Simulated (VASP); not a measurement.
# BeGa₂₇P₂₆: charge states: Be on P

BeGa₂₇P₂₆, defect, 54 atoms in the cell. PBE, charged point defect in a supercell; PAW potentials Be, Ga_d, P (PBE set).

Defect: Be on P; Charges run (e): (0 -1 -2); Atoms relaxed: yes.

## Input

INCAR.step1:
```
ALGO = Normal
EDIFF = 1E-7
EDIFFG = -0.005
ENCUT = 430
IBRION = 2
ISIF = 3
ISMEAR = 0
KPAR = 4
LASPH = True
LCHARG = False
LREAL = False
LWAVE = False
NELM = 100
NSW = 30
PREC = Accurate
SIGMA = 0.05
```

INCAR.step2:
```
ALGO = Normal
EDIFF = 1E-8
ENCUT = 400
IBRION = 8
ISMEAR = 0
KPAR = 4
LASPH = True
LCHARG = False
LEPSILON = True
LREAL = False
LWAVE = False
NELM = 100
PREC = Accurate
SIGMA = 0.05
```

INCAR.step3:
```
ALGO = Normal
EDIFF = 1E-6
EDIFFG = -0.01
ENCUT = 380
IBRION = 2
ISIF = 3
ISMEAR = 1
KPAR = 4
LASPH = True
LCHARG = False
LREAL = False
LWAVE = False
NELM = 100
NSW = 25
PREC = Accurate
SIGMA = 0.15
```

INCAR.step4, as INCAR.step3 but for:
```
- EDIFFG = -0.01
- ENCUT = 380
- IBRION = 2
- ISIF = 3
- NSW = 25
+ ENCUT = 360
```

INCAR.step5 changes the same tags again: EDIFFG = -0.01; ENCUT = 430; IBRION = 2; ISIF = 3; NSW = 25.

INCAR.step7, as INCAR.step5 but for:
```
- ENCUT = 430
- ISMEAR = 1
- SIGMA = 0.15
+ ENCUT = 390
+ ISMEAR = 0
+ SIGMA = 0.05
```

INCAR.step8, as INCAR.step7 but for:
```
- EDIFFG = -0.01
- ENCUT = 390
- IBRION = 2
- ISIF = 3
- NSW = 25
+ ENCUT = 360
```

INCAR.step9, as INCAR.step8 but for:
```
- KPAR = 4
- LREAL = False
+ ISYM = 2
+ KPAR = 2
+ LREAL = Auto
+ NCORE = 2
```

INCAR.step10, as INCAR.step9 but for:
```
- ISYM = 2
+ EDIFFG = -0.04
+ IBRION = 2
+ ISPIN = 2
+ ISYM = 0
+ NELMIN = 5
+ NSW = 60
+ NUPDOWN = 1
+ POTIM = 0.3
```

INCAR.step11, as INCAR.step10 but for:
```
- ISPIN = 2
- NUPDOWN = 1
+ NELECT = 484.0
```

INCAR.step12 changes the same tags again: ISPIN = 2; NELECT = 485.0; NUPDOWN = 1.

KPOINTS.step1:
```
k-points
0
Gamma
  7 7 7
```

KPOINTS.step2:
```
k-points
0
Gamma
  8 8 8
```

KPOINTS.step3:
```
k-points
0
Gamma
  16 16 9
```

KPOINTS.step5:
```
k-points
0
Gamma
  9 9 7
```

KPOINTS.step7:
```
k-points
0
Gamma
  8 8 5
```

KPOINTS.step9:
```
k-points
0
Gamma
  2 2 2
```

POSCAR.step1:
```
GaP
1.0
    0.0000000000      2.7252500000      2.7252500000
    2.7252500000      0.0000000000      2.7252500000
    2.7252500000      2.7252500000      0.0000000000
Ga P
1 1
Direct
    0.0000000000      0.0000000000      0.0000000000
    0.2500000000      0.2500000000      0.2500000000
```

POSCAR.step2:
```
GaP
1.0
    0.0000000000      2.7510089273      2.7510089273
    2.7510089273      0.0000000000      2.7510089273
    2.7510089273      2.7510089273      0.0000000000
Ga P
1 1
Direct
    0.0000000000      0.0000000000      0.0000000000
    0.2500000000      0.2500000000      0.2500000000
```

POSCAR.step3:
```
Be
1.0
    2.2853000000      0.0000000000      0.0000000000
   -1.1426500000      1.9791278600      0.0000000000
    0.0000000000      0.0000000000      3.5842000000
Be
2
Direct
    0.6666666700      0.3333333300      0.7500000000
    0.3333333300      0.6666666700      0.2500000000
```

POSCAR.step4:
```
Be
1.0
    2.2666260282      0.0000000000      0.0000000000
   -1.1333130141      1.9629557259      0.0000000000
    0.0000000000      0.0000000000      3.5581166749
Be
2
Direct
    0.6666666700      0.3333333300      0.7500000000
    0.3333333300      0.6666666700      0.2500000000
```

POSCAR.step5:
```
Ga
1.0
    2.2615000000     -3.8305000000      0.0000000000
    2.2615000000      3.8305000000      0.0000000000
    0.0000000000      0.0000000000      4.5240000000
Ga
4
Direct
    0.3451000000      0.6549000000      0.4190000000
    0.1549000000      0.8451000000      0.9190000000
    0.6549000000      0.3451000000      0.5810000000
    0.8451000000      0.1549000000      0.0810000000
```

POSCAR.step6:
```
Ga
1.0
    2.3056431362     -3.8705073051      0.0000000000
    2.3056431362      3.8705073051      0.0000000000
    0.0000000000      0.0000000000      4.5353804057
Ga
4
Direct
    0.3442720810      0.6557279190      0.4169222790
    0.1557279190      0.8442720810      0.9169222790
    0.6557279190      0.3442720810      0.5830777210
    0.8442720810      0.1557279190      0.0830777210
```

POSCAR.step7:
```
P
1.0
    1.6477431200     -5.4650377300      0.0000000000
    1.6477431200      5.4650377300      0.0000000000
    0.0000000000      0.0000000000      4.5436355900
P
4
Direct
    0.9041431300      0.0958568700      0.5888151700
    0.0958568700      0.9041431300      0.4111848300
    0.5958568700      0.4041431300      0.0888151700
    0.4041431300      0.5958568700      0.9111848300
```

POSCAR.step8:
```
P
1.0
    1.6553772451     -5.6115293500      0.0000000000
    1.6553772451      5.6115293500      0.0000000000
    0.0000000000      0.0000000000      4.5480405411
P
4
Direct
    0.9056774300      0.0943225700      0.5862175200
    0.0943225700      0.9056774300      0.4137824800
    0.5943225700      0.4056774300      0.0862175200
    0.4056774300      0.5943225700      0.9137824800
```

POSCAR.step9:
```
GaP
1.0
    0.0000000000      8.2530267820      8.2530267820
    8.2530267820      0.0000000000      8.2530267820
    8.2530267820      8.2530267820      0.0000000000
Ga P
27 27
Direct
    0.0000000000      0.0000000000      0.0000000000
    0.0000000000      0.0000000000      0.3333333330
    0.0000000000      0.0000000000      0.6666666670
    0.0000000000      0.3333333330      0.0000000000
    0.0000000000      0.3333333330      0.3333333330
    0.0000000000      0.3333333330      0.6666666670
    0.0000000000      0.6666666670      0.0000000000
    0.0000000000      0.6666666670      0.3333333330
    0.0000000000      0.6666666670      0.6666666670
    0.3333333330      0.0000000000      0.0000000000
    0.3333333330      0.0000000000      0.3333333330
    0.3333333330      0.0000000000      0.6666666670
    0.3333333330      0.3333333330      0.0000000000
    0.3333333330      0.3333333330      0.3333333330
    0.3333333330      0.3333333330      0.6666666670
    0.3333333330      0.6666666670      0.0000000000
    0.3333333330      0.6666666670      0.3333333330
    0.3333333330      0.6666666670      0.6666666670
    0.6666666670      0.0000000000      0.0000000000
    0.6666666670      0.0000000000      0.3333333330
    0.6666666670      0.0000000000      0.6666666670
    0.6666666670      0.3333333330      0.0000000000
    0.6666666670      0.3333333330      0.3333333330
    0.6666666670      0.3333333330      0.6666666670
    0.6666666670      0.6666666670      0.0000000000
    0.6666666670      0.6666666670      0.3333333330
    0.6666666670      0.6666666670      0.6666666670
    0.0833333330      0.0833333330      0.0833333330
    0.0833333330      0.0833333330      0.4166666670
    0.0833333330      0.0833333330      0.7500000000
    0.0833333330      0.4166666670      0.0833333330
    0.0833333330      0.4166666670      0.4166666670
    0.0833333330      0.4166666670      0.7500000000
    0.0833333330      0.7500000000      0.0833333330
    0.0833333330      0.7500000000      0.4166666670
    0.0833333330      0.7500000000      0.7500000000
    0.4166666670      0.0833333330      0.0833333330
    0.4166666670      0.0833333330      0.4166666670
    0.4166666670      0.0833333330      0.7500000000
    0.4166666670      0.4166666670      0.0833333330
    0.4166666670      0.4166666670      0.4166666670
    0.4166666670      0.4166666670      0.7500000000
    0.4166666670      0.7500000000      0.0833333330
    0.4166666670      0.7500000000      0.4166666670
    0.4166666670      0.7500000000      0.7500000000
    0.7500000000      0.0833333330      0.0833333330
    0.7500000000      0.0833333330      0.4166666670
    0.7500000000      0.0833333330      0.7500000000
    0.7500000000      0.4166666670      0.0833333330
    0.7500000000      0.4166666670      0.4166666670
    0.7500000000      0.4166666670      0.7500000000
    0.7500000000      0.7500000000      0.0833333330
    0.7500000000      0.7500000000      0.4166666670
    0.7500000000      0.7500000000      0.7500000000
```

POSCAR.step10:
```
BeGa27P26
1.0
    0.0000000000      8.2530267820      8.2530267820
    8.2530267820      0.0000000000      8.2530267820
    8.2530267820      8.2530267820      0.0000000000
Ga P Be
27 26 1
Direct
    0.0009269330      0.0021749600      0.9984308790
    0.9993275190      0.0024294120      0.3314128260
    0.0000000000      0.0000000000      0.6666666670
    0.9974312450      0.3324972760      0.0071610090
    0.0000000000      0.3333333330      0.3333333330
    0.0000000000      0.3333333330      0.6666666670
    0.0000000000      0.6666666670      0.0000000000
    0.0000000000      0.6666666670      0.3333333330
    0.0000000000      0.6666666670      0.6666666670
    0.3349933300      0.9985459880      0.9953229280
    0.3333333330      0.0000000000      0.3333333330
    0.3333333330      0.0000000000      0.6666666670
    0.3333333330      0.3333333330      0.0000000000
    0.3333333330      0.3333333330      0.3333333330
    0.3333333330      0.3333333330      0.6666666670
    0.3333333330      0.6666666670      0.0000000000
    0.3333333330      0.6666666670      0.3333333330
    0.3333333330      0.6666666670      0.6666666670
    0.6666666670      0.0000000000      0.0000000000
    0.6666666670      0.0000000000      0.3333333330
    0.6666666670      0.0000000000      0.6666666670
    0.6666666670      0.3333333330      0.0000000000
    0.6666666670      0.3333333330      0.3333333330
    0.6666666670      0.3333333330      0.6666666670
    0.6666666670      0.6666666670      0.0000000000
    0.6666666670      0.6666666670      0.3333333330
    0.6666666670      0.6666666670      0.6666666670
    0.0833333330      0.0833333330      0.4166666670
    0.0833333330      0.0833333330      0.7500000000
    0.0833333330      0.4166666670      0.0833333330
    0.0833333330      0.4166666670      0.4166666670
    0.0833333330      0.4166666670      0.7500000000
    0.0833333330      0.7500000000      0.0833333330
    0.0833333330      0.7500000000      0.4166666670
    0.0833333330      0.7500000000      0.7500000000
    0.4166666670      0.0833333330      0.0833333330
    0.4166666670      0.0833333330      0.4166666670
    0.4166666670      0.0833333330      0.7500000000
    0.4166666670      0.4166666670      0.0833333330
    0.4166666670      0.4166666670      0.4166666670
    0.4166666670      0.4166666670      0.7500000000
    0.4166666670      0.7500000000      0.0833333330
    0.4166666670      0.7500000000      0.4166666670
    0.4166666670      0.7500000000      0.7500000000
    0.7500000000      0.0833333330      0.0833333330
    0.7500000000      0.0833333330      0.4166666670
    0.7500000000      0.0833333330      0.7500000000
    0.7500000000      0.4166666670      0.0833333330
    0.7500000000      0.4166666670      0.4166666670
    0.7500000000      0.4166666670      0.7500000000
    0.7500000000      0.7500000000      0.0833333330
    0.7500000000      0.7500000000      0.4166666670
    0.7500000000      0.7500000000      0.7500000000
    0.0818187370      0.0830304140      0.0860596060
```

POSCAR.step11:
```
BeGa27P26
1.0
    0.0000000000      8.2530267820      8.2530267820
    8.2530267820      0.0000000000      8.2530267820
    8.2530267820      8.2530267820      0.0000000000
Ga P Be
27 26 1
Direct
    0.0038789900      0.0024524500      0.0009137110
    0.0016883780      0.0037674310      0.3263674450
    0.9997930530      0.9997737440      0.6668118360
    0.0014339100      0.3267355510      0.0043419770
    0.0002446090      0.3330508590      0.3338753770
    0.0004087680      0.3334352810      0.6669272340
    0.9997168380      0.6674545530      0.9996227380
    0.0003764220      0.6669325180      0.3331067720
    0.0000316340      0.6663696640      0.6669394150
    0.3272402150      0.0016015580      0.0002068090
    0.3330295000      0.0003357180      0.3329627510
    0.3332038840      0.0001920990      0.6661269930
    0.3334965880      0.3328793180      0.0002222190
    0.3332981380      0.3333157970      0.3333780580
    0.3324788840      0.3337276790      0.6668218200
    0.3330100060      0.6664487530      0.0002114970
    0.3327617960      0.6668607980      0.3334386320
    0.3337006570      0.6665651110      0.6665565920
    0.6667026010      0.9998835160      0.9997917750
    0.6667096850      0.0002777900      0.3331810440
    0.6673324380      0.9996576240      0.6666937370
    0.6665828960      0.3331472580      0.0001975870
    0.6661693620      0.3331715560      0.3338025540
    0.6665564990      0.3337493740      0.6664788480
    0.6670546990      0.6671269640      0.9995464100
    0.6665141120      0.6664984560      0.3338275110
    0.6665246220      0.6665252610      0.6665155110
    0.0831207590      0.0832334560      0.4166542190
    0.0833125060      0.0834313300      0.7501034920
    0.0833901210      0.4164871740      0.0837851460
    0.0833315170      0.4169422130      0.4169325500
    0.0826742260      0.4155279390      0.7524148330
    0.0831952860      0.7510286520      0.0831591380
    0.0828588950      0.7513636020      0.4161410320
    0.0833975820      0.7499510530      0.7499233160
    0.4154597510      0.0829483360      0.0829579990
    0.4167559890      0.0833383030      0.4161719970
    0.4165156980      0.0835572620      0.7495411430
    0.4166728400      0.4164507200      0.0833598910
    0.4161418710      0.4169480580      0.4168934840
    0.4165354210      0.4165869380      0.7500740140
    0.4160950630      0.7502565880      0.0833348440
    0.4165144070      0.7501651690      0.4165352920
    0.4165524790      0.7500609270      0.7500869280
    0.7514328320      0.0831293690      0.0830952770
    0.7503819610      0.0833014800      0.4164521430
    0.7500001750      0.0834390450      0.7499778410
    0.7500784280      0.4161991790      0.0837435320
    0.7501096110      0.4165446760      0.4166110650
    0.7502153430      0.4165621610      0.7500487480
    0.7499119180      0.7500423010      0.0835319720
    0.7501958550      0.7501115230      0.4165122500
    0.7501492660      0.7498490190      0.7498732510
    0.0828921140      0.0826182290      0.0849383280
```

Commands (each step's output is kept before the next begins):
```
cat potpaw_PBE.64/Ga_d/POTCAR potpaw_PBE.64/P/POTCAR > POTCAR
cp INCAR.step1 INCAR
cp KPOINTS.step1 KPOINTS
cp POSCAR.step1 POSCAR
mpirun -np 4 vasp_std > vasp.out
rm WAVECAR CHG
cp INCAR.step2 INCAR
cp KPOINTS.step2 KPOINTS
cp POSCAR.step2 POSCAR
mpirun -np 4 vasp_std > vasp.out
cat potpaw_PBE.64/Be/POTCAR > POTCAR
rm WAVECAR CHG
cp INCAR.step3 INCAR
cp KPOINTS.step3 KPOINTS
cp POSCAR.step3 POSCAR
mpirun -np 4 vasp_std > vasp.out
rm WAVECAR CHG
cp INCAR.step4 INCAR
cp POSCAR.step4 POSCAR
mpirun -np 4 vasp_std > vasp.out
cat potpaw_PBE.64/Ga_d/POTCAR > POTCAR
rm WAVECAR CHG
cp INCAR.step5 INCAR
cp KPOINTS.step5 KPOINTS
cp POSCAR.step5 POSCAR
mpirun -np 4 vasp_std > vasp.out
rm WAVECAR CHG
cp INCAR.step4 INCAR
cp POSCAR.step6 POSCAR
mpirun -np 4 vasp_std > vasp.out
cat potpaw_PBE.64/P/POTCAR > POTCAR
rm WAVECAR CHG
cp INCAR.step7 INCAR
cp KPOINTS.step7 KPOINTS
cp POSCAR.step7 POSCAR
mpirun -np 4 vasp_std > vasp.out
rm WAVECAR CHG
cp INCAR.step8 INCAR
cp POSCAR.step8 POSCAR
mpirun -np 4 vasp_std > vasp.out
cat potpaw_PBE.64/Ga_d/POTCAR potpaw_PBE.64/P/POTCAR > POTCAR
rm WAVECAR CHG
cp INCAR.step9 INCAR
cp KPOINTS.step9 KPOINTS
cp POSCAR.step9 POSCAR
mpirun -np 4 vasp_std > vasp.out
cat potpaw_PBE.64/Ga_d/POTCAR potpaw_PBE.64/P/POTCAR potpaw_PBE.64/Be/POTCAR > POTCAR
rm WAVECAR CHG
cp INCAR.step10 INCAR
cp POSCAR.step10 POSCAR
mpirun -np 4 vasp_std > vasp.out
rm WAVECAR CHG
cp INCAR.step11 INCAR
cp POSCAR.step11 POSCAR
mpirun -np 4 vasp_std > vasp.out
rm WAVECAR CHG
cp INCAR.step12 INCAR
mpirun -np 4 vasp_std > vasp.out
```

## Result

- Host's gap on the mesh run (eV): 1.59
- Host's energy of formation (eV/atom): -0.415

Formation energy at the valence top, Ga-rich:

| Charge | Uncorrected (eV) | Point-charge term (eV) | Alignment term (eV) | Corrected (eV) | Carrier in a band |
|---|---|---|---|---|---|
| 0 | 2.68 | 0.00 | 0.00 | 2.68 | none |
| -1 | 3.03 | 0.14 | 0.12 | 3.29 | none |
| -2 | 3.52 | 0.57 | 0.18 | 4.27 | none |

Transition levels (eV over the valence top):

| From | To | Level | Uncorrected |
|---|---|---|---|
| 0 | -1 | 0.61 | 0.35 |
| -1 | -2 | 0.98 | 0.49 |

Supercell on the primitive cell's vectors: (3 0 0), (0 3 0), (0 0 3).

Limits: PBE's gap of the host is below the measured one, so levels near the band edges can shift or sink into the bands; one value given alone is for the Ga-rich limit; charges with an even number of electrons were run without spin, so a state with unpaired spins would lie lower than given.

VASP 6.6.1 took 14516 s on 4 cores (Intel Xeon 6975P-C (Granite Rapids)), a shared host.
